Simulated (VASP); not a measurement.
# CaZn2Sb2 (P-3m1) in VASP: further runs

The runs below take CaZn2Sb2 through single point, relaxation of cell and atoms, with PBEsol.

Program: VASP 6.6.1. These are calculated values, not measurements. Logs are shortened: lines on timing, memory, paths and dates and some standing lists are left out, and cuts for length are marked.

## Step 1: The cell of the first run

The structure is trigonal, space group P-3m1 (No. 164). Conventional cell: a = 4.412 Å, b = 4.412 Å, c = 7.340 Å, α = 90.00°, β = 90.00°, γ = 120.00°. Ca (site symmetry -3m) has 6 Sb at 3.17 Å and 6 Zn at 3.71 Å within 4.2 Å. Zn (site symmetry 3m) has 4 Sb at 2.67 to 2.76 Å and 3 Zn at 3.20 Å within 3.5 Å. Sb (site symmetry 3m) has 4 Zn at 2.67 to 2.76 Å and 3 Ca at 3.17 Å within 3.5 Å.

## Step 2: Single point, PBEsol

File INCAR:

```
SYSTEM = CaZn2Sb2
PREC     = Accurate       ! precision mode
ENCUT    = 520            ! plane-wave cutoff, eV
EDIFF    = 1E-7           ! SCF threshold, eV
ISMEAR   = 1              ! smearing method
SIGMA    = 0.2            ! smearing width, eV
LREAL    = .FALSE.        ! projectors in reciprocal space
LASPH    = .TRUE.         ! aspherical terms in the spheres
NELM     = 100            ! most SCF steps
ALGO     = Normal         ! electronic algorithm
ISIF     = 2              ! what is computed and relaxed
LWAVE    = .FALSE.        ! write WAVECAR
LCHARG   = .FALSE.        ! write CHGCAR
GGA      = PS             ! functional
NBANDS   = 30             ! bands
```

File KPOINTS:

```
regular mesh
0
G
  9 9 6
  0 0 0
```

File POSCAR:

```
CaZn2Sb2
1.0
    4.4123590474      0.0000000000      0.0000000000
   -2.2061795237      3.8212150256      0.0000000000
    0.0000000000      0.0000000000      7.3398726303
Ca Zn Sb
1 2 2
Direct
    0.0000000000      0.0000000000      0.0000000000
    0.3333333333      0.6666666667      0.6324133279
    0.6666666667      0.3333333333      0.3675866721
    0.3333333333      0.6666666667      0.2565770171
    0.6666666667      0.3333333333      0.7434229829
```

Potentials or basis: VASP PAW PBE potentials, release 64 (Ca_sv, Zn, Sb).

On the command line:

```
$ cat potpaw_PBE.64/Ca_sv/POTCAR potpaw_PBE.64/Zn/POTCAR potpaw_PBE.64/Sb/POTCAR > POTCAR
$ mpirun -np 1 vasp_std > vasp.out
```

OUTCAR:

```text
SYSTEM = CaZn2Sb2
   PREC = Accurate
   ENCUT = 520
   EDIFF = 1E-7
   ISMEAR = 1
   LREAL = .FALSE.
   LASPH = .TRUE.
   NELM = 100
   ISIF = 2
   GGA = PS

 ion  position               nearest neighbor table
   1  0.000  0.000  0.000-   4 3.17   5 3.17   4 3.17   5 3.17   5 3.17   4 3.17
   2  0.333  0.667  0.632-   5 2.67   5 2.67   5 2.67   4 2.76
   3  0.667  0.333  0.368-   4 2.67   4 2.67   4 2.67   5 2.76
   4  0.333  0.667  0.257-   3 2.67   3 2.67   3 2.67   2 2.76   1 3.17   1 3.17   1 3.17
   5  0.667  0.333  0.743-   2 2.67   2 2.67   2 2.67   3 2.76   1 3.17   1 3.17   1 3.17

  LATTYP: Found a hexagonal cell.
 ALAT       =     4.4123590474
 C/A-ratio  =     1.6634803631

  Lattice vectors:

 A1 = (   4.4123590474,   0.0000000000,   0.0000000000)
 A2 = (  -2.2061795237,   3.8212150256,   0.0000000000)
 A3 = (   0.0000000000,   0.0000000000,   7.3398726303)

Analysis of symmetry for initial positions (statically):
=====================================================================
 Subroutine PRICEL returns:
 Original cell was already a primitive cell.

 Routine SETGRP: Setting up the symmetry group for a
 hexagonal supercell.

 Subroutine GETGRP returns: Found 12 space group operations
 (whereof 12 operations were pure point group operations)
 out of a pool of 24 trial point group operations.

The static configuration has the point symmetry D_3d.

Analysis of symmetry for dynamics (positions and initial velocities):
=====================================================================
 Subroutine PRICEL returns:
 Original cell was already a primitive cell.

 Routine SETGRP: Setting up the symmetry group for a
 hexagonal supercell.

 Subroutine GETGRP returns: Found 12 space group operations
 (whereof 12 operations were pure point group operations)
 out of a pool of 24 trial point group operations.

The dynamic configuration has the point symmetry D_3d.

 Subroutine INISYM returns: Found 12 space group operations
 (whereof 12 operations are pure point group operations),
 and found     1 'primitive' translations

----------------------------------------------------------------------------------------

                                     Primitive cell

  volume of cell :     123.7545

  direct lattice vectors                    reciprocal lattice vectors
     4.412359047  0.000000000  0.000000000     0.226636135  0.130848433  0.000000000
    -2.206179524  3.821215026  0.000000000     0.000000000  0.261696867  0.000000000
     0.000000000  0.000000000  7.339872630     0.000000000  0.000000000  0.136242146
[... 94 lines left out ...]
   IBRION =     -1    ionic relax: 0-MD 1-quasi-New 2-CG
   NFREE  =      0    steps in history (QN), initial steepest desc. (CG)
   ISIF   =      2    stress and relaxation
   ISYM   =      2    0-nonsym 1-usesym 2-fastsym
   POTIM  = 0.5000    time-step for ionic-motion
   TEBEG  =    0.0;   TEEND  =   0.0 temperature during run
   PSTRESS=    0.0 pullay stress
   NELECT =      44.0000    total number of electrons
   NUPDOWN=      -1.0000    fix difference up-down
   EMIN   =  10.00;   EMAX   =-10.00  energy-range for DOS
   EFERMI =   0.00;   METHOD = LEGACY
   ISMEAR =     1;   SIGMA  =   0.20  broadening in eV -4-tet -1-fermi 0-gaus
   EFERMI_NEDOS =   21; number of points for ismear=-14 and -15
   IALGO  =     38    algorithm
   IMIX   =      4    mixing-type and parameters
     AMIX     =   0.40;   BMIX     =  1.00
     AMIX_MAG =   1.60;   BMIX_MAG =  1.00
  volume/ion in A,a.u.               =      24.75       167.03
  Fermi-wavevector in a.u.,A,eV,Ry     =   1.159771  2.191649 18.300760  1.345068
  Thomas-Fermi vector in A             =   2.296360
   LORBIT       =      0    0 simple, 1 ext, 2 COOP (PROOUT), +10 PAW based schemes
   GGA     = PS    functional components
   LHFCALC =     F    Hartree Fock is set to
   AEXX    =    0.0000 exact exchange contribution
   IVDW    =     0    specifies the selected vdW correction
   LEPSILON=     F    determine dielectric tensor
   LRPA    =     F    only Hartree local field effects (RPA)
 non-spin polarized calculation
 Methfessel and Paxton  Order N= 1 SIGMA  =   0.20
  energy-cutoff  :      520.00
  volume of cell :      123.75
 maximum number of plane-waves:      3369
 NGX is ok and might be reduce to    36
   NGX = 17   NGY = 17   NGZ = 27

 number of electron      43.9999993 magnetization

 Free energy of the ion-electron system (eV)
  ---------------------------------------------------
  ext. energy  EPLUGINS =         0.00000000
  ---------------------------------------------------
  free energy    TOTEN  =       -16.59534031 eV

  energy without entropy =      -16.59604518  energy(sigma->0) =      -16.59557527

 E-fermi :   4.8164     XC(G=0):  -9.7902

 val. band max:        4.8153670664   @ k =   0.0000   0.0000   0.5000
 cond. band min:       4.9565794136   @ k =   0.0000   0.0000   0.0000
 fundamental gap:      0.1412123473
 Fermi energy:         4.8164066854

 k-point     1 :       0.0000    0.0000    0.0000
  band No.  band energies     occupation
      1     -36.5090      2.00000
      2     -17.6542      2.00000
      3     -17.5973      2.00000
      4     -17.5973      2.00000
      5      -6.3291      2.00000
      6      -5.1211      2.00000
[... 781 lines left out ...]
     29       8.6163     -0.00000
     30       9.2724      0.00000

 [... further k-points ...]

------------------------ aborting loop because EDIFF is reached ----------------------------------------

  FORCE on cell =-STRESS in cart. coord.  units (eV):
  Direction    XX          YY          ZZ          XY          YZ          ZX
  --------------------------------------------------------------------------------------
  -------------------------------------------------------------------------------------
  Total        0.1837811      0.1837811      0.1584223      0.0000000     -0.0000000      0.0000000
  in kB        2.3793074      2.3793074      2.0510025      0.0000000     -0.0000000      0.0000000
  external PRESSURE =       2.2698724 kB  Pullay stress =       0.0000000 kB

 VOLUME and BASIS-vectors are now :
 -----------------------------------------------------------------------------
  energy-cutoff  :      520.00
  volume of cell :      123.75
      direct lattice vectors                 reciprocal lattice vectors
     4.412359047  0.000000000  0.000000000     0.226636135  0.130848433  0.000000000
    -2.206179524  3.821215026  0.000000000     0.000000000  0.261696867  0.000000000
     0.000000000  0.000000000  7.339872630     0.000000000  0.000000000  0.136242146

 POSITION                                       TOTAL-FORCE (eV/Angst)
 -----------------------------------------------------------------------------------
      0.00000      0.00000      0.00000         0.000000      0.000000      0.000000
     -0.00000      2.54748      4.64183         0.000000     -0.000000      0.004469
      2.20618      1.27374      2.69804         0.000000      0.000000     -0.004469
     -0.00000      2.54748      1.88324        -0.000000     -0.000000     -0.011166
      2.20618      1.27374      5.45663         0.000000      0.000000      0.011166
 -----------------------------------------------------------------------------------
    total drift:                                0.000000     -0.000000     -0.000000

  FREE ENERGIE OF THE ION-ELECTRON SYSTEM (eV)
  ---------------------------------------------------
  free  energy   TOTEN  =       -16.5953403129 eV

  energy  without entropy=      -16.5960451846  energy(sigma->0) =      -16.59557527
```

OSZICAR:

```text
N       E                     dE             d eps       ncg     rms          rms(c)
DAV:   1     0.300071429816E+03    0.30007E+03   -0.19580E+04  3720   0.155E+03
DAV:   2     0.254934666383E+01   -0.29752E+03   -0.29043E+03  3936   0.360E+02
DAV:   3    -0.165955342806E+02   -0.19145E+02   -0.18874E+02  4484   0.993E+01
DAV:   4    -0.174275507551E+02   -0.83202E+00   -0.82770E+00  6116   0.152E+01
DAV:   5    -0.174406019198E+02   -0.13051E-01   -0.13046E-01  4578   0.178E+00    0.645E+00
DAV:   6    -0.166269308562E+02    0.81367E+00   -0.40042E+00  4868   0.329E+01    0.493E+00
DAV:   7    -0.166026820729E+02    0.24249E-01   -0.69192E-01  4292   0.695E+00    0.261E+00
DAV:   8    -0.165961065930E+02    0.65755E-02   -0.37350E-02  5146   0.156E+00    0.660E-01
DAV:   9    -0.165953106154E+02    0.79598E-03   -0.59788E-03  4946   0.106E+00    0.935E-02
DAV:  10    -0.165952797196E+02    0.30896E-04   -0.94198E-04  4864   0.279E-01    0.499E-02
DAV:  11    -0.165953358009E+02   -0.56081E-04   -0.24719E-04  4434   0.820E-02    0.186E-02
DAV:  12    -0.165953412156E+02   -0.54147E-05   -0.23982E-05  5002   0.319E-02    0.117E-02
DAV:  13    -0.165953401483E+02    0.10673E-05   -0.13659E-05  4504   0.182E-02    0.281E-03
DAV:  14    -0.165953403046E+02   -0.15629E-06   -0.16847E-06  4438   0.797E-03    0.912E-04
DAV:  15    -0.165953403129E+02   -0.83328E-08   -0.18368E-07  3332   0.265E-03
   1 F= -.16595340E+02 E0= -.16595575E+02  d E =0.704872E-03
```

It took 1.8 min on 1 thread of Intel Xeon 6975P-C (Granite Rapids), shared host; peak memory 0.4 GiB.

What came out:

| Property | Result |
| --- | --- |
| Free energy | -16.5953 eV |
| Pressure | 0.2 GPa |
| Largest force | 0.011 eV/Å |
| Band gap on the k mesh | zero (bands 22 and 23 overlap by 0.18 eV) |

Forces in eV/Å, atoms in the order of the input:
```
Ca   0.000  0.000  0.000
Zn   0.000  0.000  0.004
Zn   0.000  0.000 -0.004
Sb   0.000  0.000 -0.011
Sb   0.000  0.000  0.011
```

Levels at points of the mesh, in eV from the Fermi level:
```
           k point  band 19  band 20  band 21  band 22  band 23  band 24  band 25  band 26
(0.00, 0.00, 0.00)    -1.38    -0.15     0.14     0.14     0.15     1.37     1.75     2.05
(0.00, 0.00, 0.50)    -0.82    -0.82    -0.79    -0.79     0.00     1.53     2.06     2.06
```

Caveat: semilocal functionals underestimate gaps, and a narrow one can read as zero; the PAW data sets were made with another functional, which shifts forces and pressure a little; spin-orbit coupling is left out, which moves the levels of the heavy elements.

[end of part 1 of 3]

The gap in the log of VASP goes by the Fermi energy; the results here count the filled bands.